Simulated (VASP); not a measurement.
Here is a VASP 6.6.1 calculation.

File INCAR:

```
SYSTEM = LaPb3
ALGO = Normal
EDIFF = 1E-8
ENCUT = 520
GGA = PS
ISIF = 2
ISMEAR = -1
LASPH = .TRUE.
LCHARG = .FALSE.
LEFG = .TRUE.
LREAL = .FALSE.
LWAVE = .FALSE.
NBANDS = 34
NELM = 60
PREC = Accurate
SIGMA = 0.05
```

The input KPOINTS:

```
k-points
0
G
  7 7 7
  0 0 0
```

File POSCAR:

```
LaPb3
1.0
    4.9060000000      0.0000000000      0.0000000000
    0.0000000000      4.9060000000      0.0000000000
    0.0000000000      0.0000000000      4.8569400000
La Pb
1 3
Direct
    0.0000000000      0.0000000000      0.0000000000
    0.0000000000      0.5000000000      0.5000000000
    0.5000000000      0.0000000000      0.5000000000
    0.5000000000      0.5000000000      0.0000000000
```

Potentials or basis: VASP PAW PBE potentials, release 64 (La, Pb_d).

Command:

```console
$ cat potpaw_PBE.64/La/POTCAR potpaw_PBE.64/Pb_d/POTCAR > POTCAR
$ mpirun -np 1 vasp_std > vasp.out
```

Q: Estimate the band gap on the k mesh.

A: Zero (an odd number of electrons rules out a gap without spin polarisation).

Q: Predict the pressure.

A: -0.4 GPa.

Electric field gradients, principal values (V/Å²):
```tsv
atom	least	middle	greatest (by size)
1 La	2.187	2.187	-4.374
2 Pb	-173.116	-175.588	348.705
3 Pb	-173.116	-175.588	348.705
4 Pb	-164.344	-164.344	328.688
```

Caveat: the cell differs from its parent crystal (zz strain of -1 %); without QUAD_EFG the Cq values of the log hold for a quadrupole moment of 1 mb, not for the nuclei; the PAW data sets were made with another functional, which shifts forces and pressure a little; spin-orbit coupling is left out, which moves the levels of the heavy elements.

Run time: the VASP run behind this (4 atoms in its input) took 86 s of wall time on one MPI rank of Intel Xeon 6975P-C (Granite Rapids). The host was shared with other jobs, which can slow a run.
